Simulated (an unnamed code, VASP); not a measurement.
One calculation of SnAs, two programs

```
Sn As
1.0
     0.00000    2.86398    2.86398
     2.86398    0.00000    2.86398
     2.86398    2.86398    0.00000
Sn As
1 1
Cartesian
  0.0000 0.0000 0.0000
  2.8640 2.8640 2.8640
```

Change from the starting cell: volume scaled by 1.025.

Alike in both runs: task single point; functional PBE; k mesh 11 × 11 × 11; occupations fermi-dirac, width 0.05 eV; no spin polarisation.

|  | VASP | unnamed code |
| --- | --- | --- |
| version | VASP 6.6.1 | unnamed code |
| potentials or method | VASP PAW PBE potentials, release 64 (Sn_d, As), cutoff 520 eV | all-electron LAPW, scalar-relativistic |

|  | VASP | unnamed code | unnamed code less VASP |
| --- | --- | --- | --- |
| pressure (GPa) | 2.8 | 2.8 | -0.04 |

The unnamed code ran all-electron here, so the differences hold the error of VASP's frozen core and of both bases.

Time and hardware:

- unnamed code: 16 s of wall time on 1 thread (processor not recorded), started by `dft run input.yaml --threads 1 --pin off --max-ram 2048MiB --backend cpu --events-out ev --progress --plain --runs-dir out`.

Each run was timed once on a host shared with other jobs, which can slow it. A time includes anything else that the run computed. The unnamed code was a development build. These times show the scale of the cost.
